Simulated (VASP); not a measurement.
# SrIr2 (Fd-3m) in VASP: a series of runs, part 2 of 2

VASP 6.6.1. Earlier steps stand in the parts before.

### Step 3. Single point, PBEsol

This run uses another cell than the first one, of 19.02 Å³/atom.

File INCAR:

```
SYSTEM = SrIr2
PREC = Accurate
ENCUT = 520
EDIFF = 1E-6
ISMEAR = -1
SIGMA = 0.15
LREAL = .FALSE.
LASPH = .TRUE.
NELM = 80
ALGO = Normal
ISIF = 2
LWAVE = .FALSE.
LCHARG = .FALSE.
GGA = PS
NBANDS = 37
```

File KPOINTS:

```
Automatic mesh
0
G
  6 6 6
  0 0 0
```

File POSCAR:

```
SrIr2
1.0
    0.0000000000      3.8500000000      3.8500000000
    3.8500000000      0.0000000000      3.8500000000
    3.8500000000      3.8500000000      0.0000000000
Sr Ir
2 4
Direct
    0.0000000000      0.0000000000      0.0000000000
    0.2500000000      0.2500000000      0.2500000000
    0.6250000000      0.6250000000      0.6250000000
    0.1250000000      0.6250000000      0.6250000000
    0.6250000000      0.6250000000      0.1250000000
    0.6250000000      0.1250000000      0.6250000000
```

Potentials or basis: VASP PAW PBE potentials, release 64 (Sr_sv, Ir).

Command:

```
cat potpaw_PBE.64/Sr_sv/POTCAR potpaw_PBE.64/Ir/POTCAR > POTCAR
mpirun -np 1 vasp_std > vasp.out
```

Wall time 74 s (1 thread of Intel Xeon Platinum 8375C at 2.90GHz (Ice Lake), shared host); peak memory 0.26 GiB.

It converged, with:

- Free energy: -44.5512 eV
- Pressure: -2.8 GPa
- Band gap on the k mesh: zero (bands 28 and 29 overlap by 1.03 eV)

Levels at points of the mesh, in eV from the Fermi level:
```tsv
k point	band 26	band 27	band 28	band 29	band 30	band 31
(0.00, 0.00, 0.00)	-0.21	0.83	0.83	1.21	1.34	1.34
(0.50, 0.00, 0.00)	-0.43	-0.39	-0.01	-0.01	1.86	2.23
(0.50, 0.50, 0.00)	-1.60	-0.31	-0.31	-0.20	-0.20	1.84
```

Caveat: the PAW data sets were made with another functional, which shifts forces and pressure a little; spin-orbit coupling is left out, which moves the levels of the heavy elements.

### Step 4. Single point, PBEsol

This run uses another cell than the first one, of 20.54 Å³/atom.

INCAR, as its differences from that of step 3:

```diff
@@ -8,3 +8,3 @@
 LASPH = .TRUE.
-NELM = 80
+NELM = 60
 ALGO = Normal
```

KPOINTS is that of step 3.

POSCAR, as its differences from that of step 3:

```diff
@@ -2,5 +2,5 @@
 1.0
-    0.0000000000      3.8500000000      3.8500000000
-    3.8500000000      0.0000000000      3.8500000000
-    3.8500000000      3.8500000000      0.0000000000
+    0.0000000000      3.9500444368      3.9500444368
+    3.9500444368      0.0000000000      3.9500444368
+    3.9500444368      3.9500444368      0.0000000000
 Sr Ir
```

Potentials or basis: VASP PAW PBE potentials, release 64 (Sr_sv, Ir).

Command:

```
cat potpaw_PBE.64/Sr_sv/POTCAR potpaw_PBE.64/Ir/POTCAR > POTCAR
mpirun -np 1 vasp_std > vasp.out
```

OUTCAR:

```text
SYSTEM = SrIr2
   PREC = Accurate
   ENCUT = 520
   EDIFF = 1E-6
   ISMEAR = -1
   LREAL = .FALSE.
   LASPH = .TRUE.
   NELM = 60
   ISIF = 2
   GGA = PS

 ion  position               nearest neighbor table
   1  0.000  0.000  0.000-   3 3.28   5 3.28   6 3.28   3 3.28   4 3.28   5 3.28   3 3.28   4 3.28
                             6 3.28   4 3.28   5 3.28   6 3.28   2 3.42   2 3.42   2 3.42   2 3.42
   2  0.250  0.250  0.250-   4 3.28   5 3.28   6 3.28   3 3.28   4 3.28   6 3.28   3 3.28   4 3.28
                             5 3.28   3 3.28   5 3.28   6 3.28   1 3.42   1 3.42   1 3.42   1 3.42
   3  0.625  0.625  0.625-   4 2.79   5 2.79   6 2.79   5 2.79   6 2.79   4 2.79   1 3.28   2 3.28
                             1 3.28   2 3.28   1 3.28   2 3.28
   4  0.125  0.625  0.625-   3 2.79   5 2.79   6 2.79   3 2.79   5 2.79   6 2.79   2 3.28   1 3.28
                             1 3.28   2 3.28   2 3.28   1 3.28
   5  0.625  0.625  0.125-   3 2.79   3 2.79   4 2.79   6 2.79   6 2.79   4 2.79   1 3.28   2 3.28
                             1 3.28   2 3.28   1 3.28   2 3.28
   6  0.625  0.125  0.625-   3 2.79   5 2.79   3 2.79   4 2.79   5 2.79   4 2.79   2 3.28   1 3.28
                             2 3.28   2 3.28   1 3.28   1 3.28

  LATTYP: Found a face centered cubic cell.
 ALAT       =     7.9000888736

  Lattice vectors:

 A1 = (   0.0000000000,   3.9500444368,   3.9500444368)
 A2 = (   3.9500444368,   0.0000000000,   3.9500444368)
 A3 = (   3.9500444368,   3.9500444368,   0.0000000000)

Analysis of symmetry for initial positions (statically):
=====================================================================
 Subroutine PRICEL returns:
 Original cell was already a primitive cell.

 Routine SETGRP: Setting up the symmetry group for a
 face centered cubic supercell.

 Subroutine GETGRP returns: Found 48 space group operations
 (whereof 24 operations were pure point group operations)
 out of a pool of 48 trial point group operations.

[... 136 lines left out ...]
  volume/ion in A,a.u.               =      20.54       138.64
  Fermi-wavevector in a.u.,A,eV,Ry     =   1.258516  2.378251 21.549770  1.583863
  Thomas-Fermi vector in A             =   2.392122
   LORBIT       =      0    0 simple, 1 ext, 2 COOP (PROOUT), +10 PAW based schemes
   GGA     = PS    functional components
   LHFCALC =     F    Hartree Fock is set to
   AEXX    =    0.0000 exact exchange contribution
   IVDW    =     0    specifies the selected vdW correction
   LEPSILON=     F    determine dielectric tensor
   LRPA    =     F    only Hartree local field effects (RPA)
 non-spin polarized calculation
  energy-cutoff  :      520.00
  volume of cell :      123.26
 maximum number of plane-waves:      3347
 NGX is ok and might be reduce to    42
   NGX = 21   NGY = 21   NGZ = 21

 number of electron      56.0000003 magnetization

 Free energy of the ion-electron system (eV)
  ---------------------------------------------------
  ext. energy  EPLUGINS =         0.00000000
  ---------------------------------------------------
  free energy    TOTEN  =       -44.09736482 eV

  energy without entropy =      -43.60949982  energy(sigma->0) =      -43.85343232

 E-fermi :   5.1459     XC(G=0): -11.6024

 val. band max:        5.1193798921   @ k =   0.5000   0.0000   0.0000
 cond. band min:       5.1530131911   @ k =   0.5000   0.3333   0.1667
 fundamental gap:      0.0336332990
 Fermi energy:         5.1459130282

 k-point     1 :       0.0000    0.0000    0.0000
  band No.  band energies     occupation
      1     -28.9541      2.00000
      2     -28.7948      2.00000
      3     -11.2858      2.00000
      4     -11.2858      2.00000
      5     -11.2858      2.00000
      6     -10.8486      2.00000
[... 629 lines left out ...]
     36       9.2908      0.00000
     37      10.3621      0.00000

------------------------ aborting loop because EDIFF is reached ----------------------------------------

  FORCE on cell =-STRESS in cart. coord.  units (eV):
  Direction    XX          YY          ZZ          XY          YZ          ZX
  --------------------------------------------------------------------------------------
  -------------------------------------------------------------------------------------
  Total       -9.5453698     -9.5453698     -9.5453698     -0.0000000      0.0000000      0.0000000
  in kB     -124.0701768   -124.0701768   -124.0701768     -0.0000000      0.0000000      0.0000000
  external PRESSURE =    -124.0701768 kB  Pullay stress =       0.0000000 kB

 VOLUME and BASIS-vectors are now :
 -----------------------------------------------------------------------------
  energy-cutoff  :      520.00
  volume of cell :      123.26
      direct lattice vectors                 reciprocal lattice vectors
     0.000000000  3.950044437  3.950044437    -0.126580854  0.126580854  0.126580854
     3.950044437  0.000000000  3.950044437     0.126580854 -0.126580854  0.126580854
     3.950044437  3.950044437  0.000000000     0.126580854  0.126580854 -0.126580854

 POSITION                                       TOTAL-FORCE (eV/Angst)
 -----------------------------------------------------------------------------------
      0.00000      0.00000      0.00000        -0.000000     -0.000000     -0.000000
      1.97502      1.97502      1.97502         0.000000      0.000000      0.000000
      4.93756      4.93756      4.93756        -0.000000      0.000000     -0.000000
      4.93756      2.96253      2.96253        -0.000000      0.000000      0.000000
      2.96253      2.96253      4.93756        -0.000000     -0.000000      0.000000
      2.96253      4.93756      2.96253        -0.000000     -0.000000      0.000000
 -----------------------------------------------------------------------------------
    total drift:                                0.000000      0.000000      0.000000

  FREE ENERGIE OF THE ION-ELECTRON SYSTEM (eV)
  ---------------------------------------------------
  free  energy   TOTEN  =       -44.0973648191 eV

  energy  without entropy=      -43.6094998214  energy(sigma->0) =      -43.85343232
```

stdout:

```text
POSCAR found type information on POSCAR SrIr
 POSCAR found :  2 types and       6 ions
 scaLAPACK will be used
 -----------------------------------------------------------------------------
|                                                                             |
|                                                                             |
|     You enforced a specific xc type in the INCAR file but a different       |
|     I HOPE YOU KNOW WHAT YOU ARE DOING!                                     |
|                                                                             |
 -----------------------------------------------------------------------------

 LDA part: xc-table for (Slater+PW92), standard interpolation
 POSCAR, INCAR and KPOINTS ok, starting setup
 FFT: planning ... GRIDC
 FFT: planning ... GRID_SOFT
 FFT: planning ... GRID
 WAVECAR not read
 entering main loop
```

Wall time 64 s (1 thread of Intel Xeon Platinum 8375C at 2.90GHz (Ice Lake), shared host); peak memory 0.27 GiB.

Results:

```
Free energy            : -44.0974 eV
Pressure               : -12.4 GPa
Band gap on the k mesh : zero (bands 28 and 29 overlap by 1.16 eV)
```

Caveat: the cell stands under tension; the PAW data sets were made with another functional, which shifts forces and pressure a little; spin-orbit coupling is left out, which moves the levels of the heavy elements.

### Step 5. The runs side by side

```tsv
cell	gap on the mesh (eV)	pressure (GPa)
a = 5.295 Å, angles 60.0°, 6 atoms	none	12.7
a = 5.445 Å, angles 60.0°, 6 atoms	none	-2.8
a = 5.586 Å, angles 60.0°, 6 atoms	none	-12.4
```

Alike in all rows: task single point; level PBEsol; potentials or basis VASP PAW PBE potentials, release 64 (Sr_sv, Ir); no spin polarisation; k mesh 6 × 6 × 6; cutoff (eV) 520; smearing fermi-dirac 0.15 eV.

Caveats: the PAW data sets were made with another functional, which shifts forces and pressure a little; spin-orbit coupling is left out, which moves the levels of the heavy elements; the cell stands under pressure (at least some runs); the cell stands under tension (at least some runs).

Absolute energies hang on the potentials; compare differences alone.
